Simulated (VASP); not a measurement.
# Sn8ClO15 (a cell with a defect) in VASP: a series of runs

Runs on Sn8ClO15 (a cell with a defect). Level: PBE. Tasks: single point.

Program: VASP 6.6.1. These are calculated values, not measurements. Logs are shortened: lines on timing, memory, paths and dates and some standing lists are left out, and cuts for length are marked.

### 1 The cell of the first run

The cell holds a defect, 24 atoms: a = 6.827 Å, b = 6.827 Å, c = 6.476 Å, α = 90.00°, β = 90.00°, γ = 90.00°.

### 2 Single point, PBE

File INCAR:

```
SYSTEM = Sn8ClO15
PREC     = Accurate       ! precision mode
ENCUT    = 520            ! plane-wave cutoff, eV
EDIFF    = 1E-6           ! SCF threshold, eV
ISMEAR   = 0              ! smearing method
SIGMA    = 0.01           ! smearing width, eV
LREAL    = .False.        ! projectors in reciprocal space
LASPH    = .True.         ! aspherical terms in the spheres
NELM     = 120            ! most SCF steps
ALGO     = Normal         ! electronic algorithm
ISIF     = 2              ! what is computed and relaxed
LWAVE    = .False.        ! write WAVECAR
LCHARG   = .False.        ! write CHGCAR
GGA      = PE             ! functional
NELECT   = 210.0        
NBANDS   = 122            ! bands
GGA_COMPAT= .False.
```

File KPOINTS:

```
Automatic mesh
0
Gamma
  1 1 1
  0.25 0.25 0.25
```

File POSCAR:

```
Sn8ClO15
1.0
    4.8274600300      4.8274600300      0.0000000000
   -4.8274600300      4.8274600300      0.0000000000
    0.0000000000      0.0000000000      6.4759066800
Sn O Cl
8 15 1
Direct
    0.0000000000      0.5000000000      0.2500000000
    0.5000000000      0.0000000000      0.2500000000
    0.0000000000      0.0000000000      0.0000000000
    0.5000000000      0.5000000000      0.0000000000
    0.0000000000      0.5000000000      0.7500000000
    0.5000000000      0.0000000000      0.7500000000
    0.0000000000      0.0000000000      0.5000000000
    0.5000000000      0.5000000000      0.5000000000
    0.0000000000      0.8065971000      0.2500000000
    0.5000000000      0.3065971000      0.2500000000
    0.0000000000      0.1934029000      0.2500000000
    0.5000000000      0.6934029000      0.2500000000
    0.3065971000      0.0000000000      0.0000000000
    0.8065971000      0.5000000000      0.0000000000
    0.1934029000      0.5000000000      0.0000000000
    0.6934029000      0.0000000000      0.0000000000
    0.0000000000      0.8065971000      0.7500000000
    0.5000000000      0.3065971000      0.7500000000
    0.0000000000      0.1934029000      0.7500000000
    0.5000000000      0.6934029000      0.7500000000
    0.3065971000      0.0000000000      0.5000000000
    0.8065971000      0.5000000000      0.5000000000
    0.6934029000      0.0000000000      0.5000000000
    0.1934029000      0.5000000000      0.5000000000
```

Potentials or basis: VASP PAW PBE potentials, release 64 (Sn_d, O, Cl).

The run is started by

```console
$ cat potpaw_PBE.64/Sn_d/POTCAR potpaw_PBE.64/O/POTCAR potpaw_PBE.64/Cl/POTCAR > POTCAR
$ mpirun -np 1 vasp_std > vasp.out
```

OUTCAR:

```text
SYSTEM = Sn8ClO15
   PREC = Accurate
   ENCUT = 520
   EDIFF = 1E-6
   ISMEAR = 0
   LREAL = .False.
   LASPH = .True.
   NELM = 120
   ISIF = 2
   GGA = PE
   NELECT = 210.0

 ion  position               nearest neighbor table
   1  0.000  0.500  0.250-  14 2.09  15 2.09  22 2.09  24 2.09   9 2.09  11 2.09   5 3.24   5 3.24

   2  0.500  0.000  0.250-  13 2.09  16 2.09  21 2.09  23 2.09  10 2.09  12 2.09   6 3.24   6 3.24

   3  0.000  0.000  0.000-   9 2.09  11 2.09  17 2.09  19 2.09  13 2.09  16 2.09   7 3.24   7 3.24

   4  0.500  0.500  0.000-  10 2.09  12 2.09  18 2.09  20 2.09  14 2.09  15 2.09   8 3.24   8 3.24

   5  0.000  0.500  0.750-  14 2.09  15 2.09  22 2.09  24 2.09  17 2.09  19 2.09   1 3.24   1 3.24

   6  0.500  0.000  0.750-  13 2.09  16 2.09  21 2.09  23 2.09  18 2.09  20 2.09   2 3.24   2 3.24

   7  0.000  0.000  0.500-   9 2.09  11 2.09  17 2.09  19 2.09  21 2.09  23 2.09   3 3.24   3 3.24

   8  0.500  0.500  0.500-  10 2.09  12 2.09  18 2.09  20 2.09  22 2.09  24 2.09   4 3.24   4 3.24

   9  0.000  0.807  0.250-   3 2.09   7 2.09   1 2.09
  10  0.500  0.307  0.250-   4 2.09   8 2.09   2 2.09
  11  0.000  0.193  0.250-   3 2.09   7 2.09   1 2.09
  12  0.500  0.693  0.250-   4 2.09   8 2.09   2 2.09
  13  0.307  0.000  0.000-   2 2.09   6 2.09   3 2.09
  14  0.807  0.500  0.000-   1 2.09   5 2.09   4 2.09
[... 8 lines left out ...]
  23  0.693  0.000  0.500-   2 2.09   6 2.09   7 2.09
  24  0.193  0.500  0.500-   1 2.09   5 2.09   8 2.09

  LATTYP: Found a simple tetragonal cell.
 ALAT       =     6.8270594462
 C/A-ratio  =     0.9485645659

  Lattice vectors:

 A1 = (   4.8274600300,   4.8274600300,   0.0000000000)
 A2 = (  -4.8274600300,   4.8274600300,   0.0000000000)
 A3 = (   0.0000000000,   0.0000000000,   6.4759066800)

Analysis of symmetry for initial positions (statically):
=====================================================================
 Subroutine PRICEL returns:
 Original cell was already a primitive cell.

 Routine SETGRP: Setting up the symmetry group for a
 simple tetragonal supercell.

 Subroutine GETGRP returns: Found  4 space group operations
 (whereof  4 operations were pure point group operations)
 out of a pool of 16 trial point group operations.

The static configuration has the point symmetry C_2v.

Analysis of symmetry for dynamics (positions and initial velocities):
=====================================================================
 Subroutine PRICEL returns:
 Original cell was already a primitive cell.

 Routine SETGRP: Setting up the symmetry group for a
 simple tetragonal supercell.

 Subroutine GETGRP returns: Found  4 space group operations
 (whereof  4 operations were pure point group operations)
 out of a pool of 16 trial point group operations.

The dynamic configuration has the point symmetry C_2v.

 Subroutine INISYM returns: Found  4 space group operations
 (whereof  4 operations are pure point group operations),
 and found     1 'primitive' translations

----------------------------------------------------------------------------------------

                                     Primitive cell

  volume of cell :     301.8339

  direct lattice vectors                    reciprocal lattice vectors
     4.827460030  4.827460030  0.000000000     0.103574136  0.103574136  0.000000000
    -4.827460030  4.827460030  0.000000000    -0.103574136  0.103574136  0.000000000
     0.000000000  0.000000000  6.475906680     0.000000000  0.000000000  0.154418532

  length of vectors
     6.827059446  6.827059446  6.475906680     0.146475947  0.146475947  0.154418532

  position of ions in fractional coordinates (direct lattice)
     0.000000000  0.500000000  0.250000000
     0.500000000  0.000000000  0.250000000
     0.000000000  0.000000000  0.000000000
     0.500000000  0.500000000  0.000000000
     0.000000000  0.500000000  0.750000000
     0.500000000  0.000000000  0.750000000
[... 16 lines left out ...]
     0.693402900  0.000000000  0.500000000
     0.193402900  0.500000000  0.500000000

  ion indices of the primitive-cell ions
   primitive index   ion index
                 1           1
                 2           2
                 3           3
                 4           4
                 5           5
                 6           6
[... 16 lines left out ...]
                23          23
                24          24

----------------------------------------------------------------------------------------

 KPOINTS: Automatic mesh

Automatic generation of k-mesh.
 Grid dimensions read from file:
 generate k-points for:    1    1    1

 Generating k-lattice:

  Cartesian coordinates                     Fractional coordinates (reciprocal lattice)
     0.103574136  0.103574136  0.000000000     1.000000000  0.000000000  0.000000000
    -0.103574136  0.103574136  0.000000000     0.000000000  1.000000000  0.000000000
     0.000000000  0.000000000  0.154418532     0.000000000  0.000000000  1.000000000

  Length of vectors
     0.146475947  0.146475947  0.154418532

  Shift w.r.t. Gamma in fractional coordinates (k-lattice)
     0.250000000  0.250000000  0.250000000

 Subroutine IBZKPT returns following result:
 ===========================================

 Found      1 irreducible k-points:

 Following reciprocal coordinates:
            Coordinates               Weight
  0.250000  0.250000  0.250000      8.000000
   k-points           NKPTS =      1   k-points in BZ     NKDIM =      1   number of bands    NBANDS=    122
   number of dos      NEDOS =    301   number of ions     NIONS =     24
   total plane-waves  NPLWV = 139968
   dimension x,y,z NGX =    54 NGY =   54 NGZ =   48
   dimension x,y,z NGXF=   108 NGYF=  108 NGZF=   96
   ions per type =               8  15   1
   NGX,Y,Z   is equivalent  to a cutoff of  13.15, 13.15, 12.32 a.u.
   NGXF,Y,Z  is equivalent  to a cutoff of  26.30, 26.30, 24.64 a.u.
 SYSTEM =  Sn8ClO15
   PREC   = accura    normal or accurate (medium, high low for compatibility)
   ISTART =      0    job   : 0-new  1-cont  2-samecut
   ICHARG =      2    charge: 1-file 2-atom 10-const
   ISPIN  =      1    spin polarized calculation?
   LNONCOLLINEAR =      F non collinear calculations
   LSORBIT =      F    spin-orbit coupling
   LASPH  =      T    aspherical Exc in radial PAW
   ENCUT  =  520.0 eV  38.22 Ry    6.18 a.u.  12.69 12.69 12.04*2*pi/ulx,y,z
   NELM   =    120;   NELMIN=  2; NELMDL= -5     # of ELM steps
   EDIFF  = 0.1E-05   stopping-criterion for ELM
   LREAL  =      F    real-space projection
   EDIFFG = 0.1E-04   stopping-criterion for IOM
   NSW    =      0    number of steps for IOM
   IBRION =     -1    ionic relax: 0-MD 1-quasi-New 2-CG
   NFREE  =      0    steps in history (QN), initial steepest desc. (CG)
   ISIF   =      2    stress and relaxation
   ISYM   =      2    0-nonsym 1-usesym 2-fastsym
   POTIM  = 0.5000    time-step for ionic-motion
   TEBEG  =    0.0;   TEEND  =   0.0 temperature during run
   PSTRESS=    0.0 pullay stress
   NELECT =     210.0000    total number of electrons
   NUPDOWN=      -1.0000    fix difference up-down
   EMIN   =  10.00;   EMAX   =-10.00  energy-range for DOS
   EFERMI =   0.00;   METHOD = LEGACY
   ISMEAR =     0;   SIGMA  =   0.01  broadening in eV -4-tet -1-fermi 0-gaus
   EFERMI_NEDOS =   21; number of points for ismear=-14 and -15
   IALGO  =     38    algorithm
   IMIX   =      4    mixing-type and parameters
     AMIX     =   0.40;   BMIX     =  1.00
     AMIX_MAG =   1.60;   BMIX_MAG =  1.00
  volume/ion in A,a.u.               =      12.58        84.87
  Fermi-wavevector in a.u.,A,eV,Ry     =   1.450637  2.741306 28.631371  2.104346
  Thomas-Fermi vector in A             =   2.568226
   LORBIT       =      0    0 simple, 1 ext, 2 COOP (PROOUT), +10 PAW based schemes
   GGA     = PE    functional components
   LHFCALC =     F    Hartree Fock is set to
   AEXX    =    0.0000 exact exchange contribution
   IVDW    =     0    specifies the selected vdW correction
   LEPSILON=     F    determine dielectric tensor
   LRPA    =     F    only Hartree local field effects (RPA)
 non-spin polarized calculation
 Gauss-broadening in eV      SIGMA  =   0.01
  energy-cutoff  :      520.00
  volume of cell :      301.83
 maximum number of plane-waves:      8114
 NGX is ok and might be reduce to    50
   NGX = 25   NGY = 25   NGZ = 25

 number of electron     210.0000091 magnetization

 Free energy of the ion-electron system (eV)
  ---------------------------------------------------
  ext. energy  EPLUGINS =         0.00000000
  ---------------------------------------------------
  free energy    TOTEN  =      -128.82979104 eV

  energy without entropy =     -128.82979104  energy(sigma->0) =     -128.82979104

 E-fermi :   8.8650     XC(G=0): -11.1385

 val. band max:        8.7401011970   @ k =   0.2500   0.2500   0.2500
 cond. band min:      10.0643900639   @ k =   0.2500   0.2500   0.2500
 fundamental gap:      1.3242888670
 Fermi energy:         8.8650286523

 k-point     1 :       0.2500    0.2500    0.2500
  band No.  band energies     occupation
      1     -16.1305      2.00000
      2     -15.2380      2.00000
      3     -15.0686      2.00000
      4     -14.9527      2.00000
      5     -14.8498      2.00000
      6     -14.7152      2.00000
[... 109 lines left out ...]
    116      13.3640      0.00000
    117      13.4307      0.00000
 [bands above 117 left out]

------------------------ aborting loop because EDIFF is reached ----------------------------------------

  FORCE on cell =-STRESS in cart. coord.  units (eV):
  Direction    XX          YY          ZZ          XY          YZ          ZX
  --------------------------------------------------------------------------------------
  -------------------------------------------------------------------------------------
  Total       47.6652397     47.6652397     57.6987036     16.9774770      0.0000000      0.0000000
  in kB      253.0139188    253.0139188    306.2729819     90.1188793      0.0000000      0.0000000
  external PRESSURE =     270.7669398 kB  Pullay stress =       0.0000000 kB

 VOLUME and BASIS-vectors are now :
 -----------------------------------------------------------------------------
  energy-cutoff  :      520.00
  volume of cell :      301.83
      direct lattice vectors                 reciprocal lattice vectors
     4.827460030  4.827460030  0.000000000     0.103574136  0.103574136  0.000000000
    -4.827460030  4.827460030  0.000000000    -0.103574136  0.103574136  0.000000000
     0.000000000  0.000000000  6.475906680     0.000000000  0.000000000  0.154418532

 POSITION                                       TOTAL-FORCE (eV/Angst)
 -----------------------------------------------------------------------------------
     -2.41373      2.41373      1.61898        -4.583568     -4.583568     -7.697325
      2.41373      2.41373      1.61898         0.128642      0.128642     -0.152435
      0.00000      0.00000      0.00000         0.000185      0.000185     -0.000000
      0.00000      4.82746      0.00000         0.293284      0.293284     -0.000000
     -2.41373      2.41373      4.85693        -4.583568     -4.583568      7.697325
      2.41373      2.41373      4.85693         0.128642      0.128642      0.152435
[... 16 lines left out ...]
      3.34737      3.34737      3.23795         0.168152      0.168152     -0.000000
     -1.48009      3.34737      3.23795         2.102442      2.102442     -0.000000
 -----------------------------------------------------------------------------------
    total drift:                               -0.000188     -0.000188      0.000000

  FREE ENERGIE OF THE ION-ELECTRON SYSTEM (eV)
  ---------------------------------------------------
  free  energy   TOTEN  =      -128.8297910394 eV

  energy  without entropy=     -128.8297910394  energy(sigma->0) =     -128.82979104
```

Run time: 58 s. Hardware: 1 thread of Intel Xeon 6975P-C (Granite Rapids), shared host; peak memory 0.34 GiB.

What came out:

* Free energy: -128.8298 eV
* Largest force: 10.063 eV/Å

Forces in eV/Å, atoms in the order of the input:
```
Sn  -4.584 -4.584 -7.697
Sn   0.129  0.129 -0.152
Sn   0.000  0.000  0.000
Sn   0.293  0.293  0.000
Sn  -4.584 -4.584  7.697
Sn   0.129  0.129  0.152
Sn  -0.313 -0.313  0.000
Sn   7.025  7.025  0.000
O    0.514 -0.274  0.219
O   -0.113 -0.269  0.234
O   -0.274  0.514  0.219
O   -0.269 -0.113  0.234
O   -0.213 -0.213  0.000
O   -0.180 -0.180  0.000
O    0.280  0.280  0.000
O    0.238  0.238  0.000
O    0.514 -0.274 -0.219
O   -0.113 -0.269 -0.234
O   -0.274  0.514 -0.219
O   -0.269 -0.113 -0.234
O   -0.272 -0.272  0.000
O    0.063  0.063  0.000
O    0.168  0.168  0.000
Cl   2.102  2.102  0.000
```

Caveat: the k points lie up to 0.97 Å⁻¹ apart; the cell carries a net charge on a neutralising background, which shifts energy and pressure; the cell is charged against a uniform background, so pressure and absolute levels hang on convention; spin-orbit coupling is left out, which moves the levels of the heavy elements.

### 3 Single point, PBE

File INCAR:

```
PREC = Accurate
ENCUT = 520
EDIFF = 1E-6
ISMEAR = 0
SIGMA = 0.01
LREAL = False
LASPH = True
NELM = 120
ALGO = Normal
ISIF = 2
LWAVE = False
LCHARG = False
GGA = PE
NBANDS = 122
NELECT = 208.0
GGA_COMPAT = False
```

KPOINTS is that of step 2.

POSCAR is that of step 2.

Potentials or basis: VASP PAW PBE potentials, release 64 (Sn_d, O, Cl).

The run is started by

```console
$ cat potpaw_PBE.64/Sn_d/POTCAR potpaw_PBE.64/O/POTCAR potpaw_PBE.64/Cl/POTCAR > POTCAR
$ mpirun -np 1 vasp_std > vasp.out
```

Run time: 73 s. Hardware: 1 thread of Intel Xeon 6975P-C (Granite Rapids), shared host; peak memory 0.34 GiB.

The run converged. Its results:

| Quantity | Value |
| --- | --- |
| Free energy | -146.2337 eV |
| Largest force | 10.008 eV/Å |

Forces in eV/Å, atoms in the order of the input:
```
Sn  -4.536 -4.536 -7.682
Sn   0.146  0.146 -0.138
Sn  -0.029 -0.029  0.000
Sn   0.297  0.297  0.000
Sn  -4.536 -4.536  7.682
Sn   0.146  0.146  0.138
Sn  -0.311 -0.311  0.000
Sn   6.957  6.957  0.000
O    0.375 -0.152  0.205
O   -0.395  0.025  0.272
O   -0.152  0.375  0.205
O    0.025 -0.395  0.272
O   -0.043 -0.043  0.000
O    0.082  0.082  0.000
O    0.046  0.046  0.000
O    0.051  0.051  0.000
O    0.375 -0.152 -0.205
O   -0.395  0.025 -0.272
O   -0.152  0.375 -0.205
O    0.025 -0.395 -0.272
O   -0.106 -0.106  0.000
O    0.313  0.313  0.000
O    0.001  0.001  0.000
Cl   1.816  1.816  0.000
```

Levels at points of the mesh, in eV from the Fermi level:
```tsv
k point	band 100	band 101	band 102	band 103	band 104	band 105	band 106	band 107	band 108	band 109
(0.25, 0.25, 0.25)	-0.58	-0.52	-0.47	-0.43	-0.10	2.81	4.11	4.39	4.50	4.88
```

Caveat: the k points lie up to 0.97 Å⁻¹ apart; the cell carries a net charge on a neutralising background, which shifts energy and pressure; the cell is charged against a uniform background, so pressure and absolute levels hang on convention; spin-orbit coupling is left out, which moves the levels of the heavy elements.

### 4 Single point, PBE

File INCAR:

```
SYSTEM = Sn8ClO15
ALGO     = Normal         ! electronic algorithm
EDIFF    = 1E-6           ! SCF threshold, eV
ENCUT    = 520            ! plane-wave cutoff, eV
GGA      = PE             ! functional
GGA_COMPAT= .False.      
ISIF     = 2              ! what is computed and relaxed
ISMEAR   = 0              ! smearing method
LASPH    = .True.         ! aspherical terms in the spheres
LCHARG   = .False.        ! write CHGCAR
LREAL    = .False.        ! projectors in reciprocal space
LWAVE    = .False.        ! write WAVECAR
NBANDS   = 122            ! bands
NELECT   = 210.0        
NELM     = 120            ! most SCF steps
PREC     = Accurate       ! precision mode
SIGMA    = 0.01           ! smearing width, eV
```

KPOINTS is that of step 3.

Edit POSCAR of step 3 so:

```diff
@@ -2,5 +2,5 @@
 1.0
-    4.8274600300      4.8274600300      0.0000000000
-   -4.8274600300      4.8274600300      0.0000000000
-    0.0000000000      0.0000000000      6.4759066800
+    4.8274600320      4.8274600320      0.0000000000
+   -4.8274600320      4.8274600320      0.0000000000
+    0.0000000000      0.0000000000      6.4759066843
 Sn O Cl
```

The run is started by

```console
$ cat potpaw_PBE.64/Sn_d/POTCAR potpaw_PBE.64/O/POTCAR potpaw_PBE.64/Cl/POTCAR > POTCAR
$ mpirun -np 1 vasp_std > vasp.out
```

Wall time 71 s (1 thread of Intel Xeon 6975P-C (Granite Rapids), shared host); peak memory 0.34 GiB.

It converged, with:

- Free energy: -128.8298 eV
- Largest force: 10.063 eV/Å

Forces in eV/Å, atoms in the order of the input:
```
Sn  -4.584 -4.584 -7.697
Sn   0.129  0.129 -0.152
Sn   0.000  0.000  0.000
Sn   0.293  0.293  0.000
Sn  -4.584 -4.584  7.697
Sn   0.129  0.129  0.152
Sn  -0.313 -0.313  0.000
Sn   7.025  7.025  0.000
O    0.514 -0.274  0.219
O   -0.113 -0.269  0.234
O   -0.274  0.514  0.219
O   -0.269 -0.113  0.234
O   -0.213 -0.213  0.000
O   -0.180 -0.180  0.000
O    0.280  0.280  0.000
O    0.238  0.238  0.000
O    0.514 -0.274 -0.219
O   -0.113 -0.269 -0.234
O   -0.274  0.514 -0.219
O   -0.269 -0.113 -0.234
O   -0.272 -0.272  0.000
O    0.063  0.063  0.000
O    0.168  0.168  0.000
Cl   2.102  2.102  0.000
```

Levels at points of the mesh, in eV from the Fermi level:
```tsv
k point	band 103	band 104	band 105	band 106	band 107	band 108
(0.25, 0.25, 0.25)	-3.38	-3.06	-0.12	1.20	1.47	1.56
```

Caveat: the k points lie up to 0.97 Å⁻¹ apart; the cell carries a net charge on a neutralising background, which shifts energy and pressure; the cell is charged against a uniform background, so pressure and absolute levels hang on convention; spin-orbit coupling is left out, which moves the levels of the heavy elements.

(Part 1 of 2 ends here.)
